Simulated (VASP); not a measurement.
Na3Ga, 4 atoms in the cell. Symmetry: P4mm, No. 99, tetragonal system. Conventional cell: a = 4.832 Å, b = 4.832 Å, c = 4.832 Å, α = 90.00°, β = 90.00°, γ = 90.00°. Na (site symmetry 2mm) has 8 Na at 3.27 to 3.57 Å and 4 Ga at 3.42 Å as nearest neighbours. Na (site symmetry 4mm) is surrounded by 8 Na at 3.27 to 3.57 Å and 4 Ga at 3.42 Å. Around Ga (site symmetry 4mm) lie 12 Na at 3.42 Å. The cell comes from a database or a generator and needn't be the stable form of this composition.

- Program: VASP 6.6.1
- Task: single point
- Functional: PBE
- Potentials or basis: VASP PAW PBE potentials, release 64 (Na_pv, Ga_d)
- Cutoff: 520 eV
- k mesh: 4 × 4 × 4
- Occupations: methfessel-paxton, width 0.1 eV
- Spin: no spin polarisation
- Dipole correction: no
- Further INCAR settings: ALGO = Normal; EDIFF = 1e-06; NBANDS = 25

Potentials or basis: VASP PAW PBE potentials, release 64 (Na_pv, Ga_d).

Launch:

```bash
$ cat potpaw_PBE.64/Na_pv/POTCAR potpaw_PBE.64/Ga_d/POTCAR > POTCAR
$ mpirun -np 1 vasp_std > vasp.out
```

Hardware: 1 thread of Intel(R) Xeon(R) Platinum 8488C (Sapphire Rapids), on a shared host.

**Question.** Estimate the wall time of this run.

**Answer.** It took 36 s on 1 thread of Intel(R) Xeon(R) Platinum 8488C (Sapphire Rapids), with other jobs on the host, peak memory 0.21 GiB. Counts: scf iterations 13, k points 18.
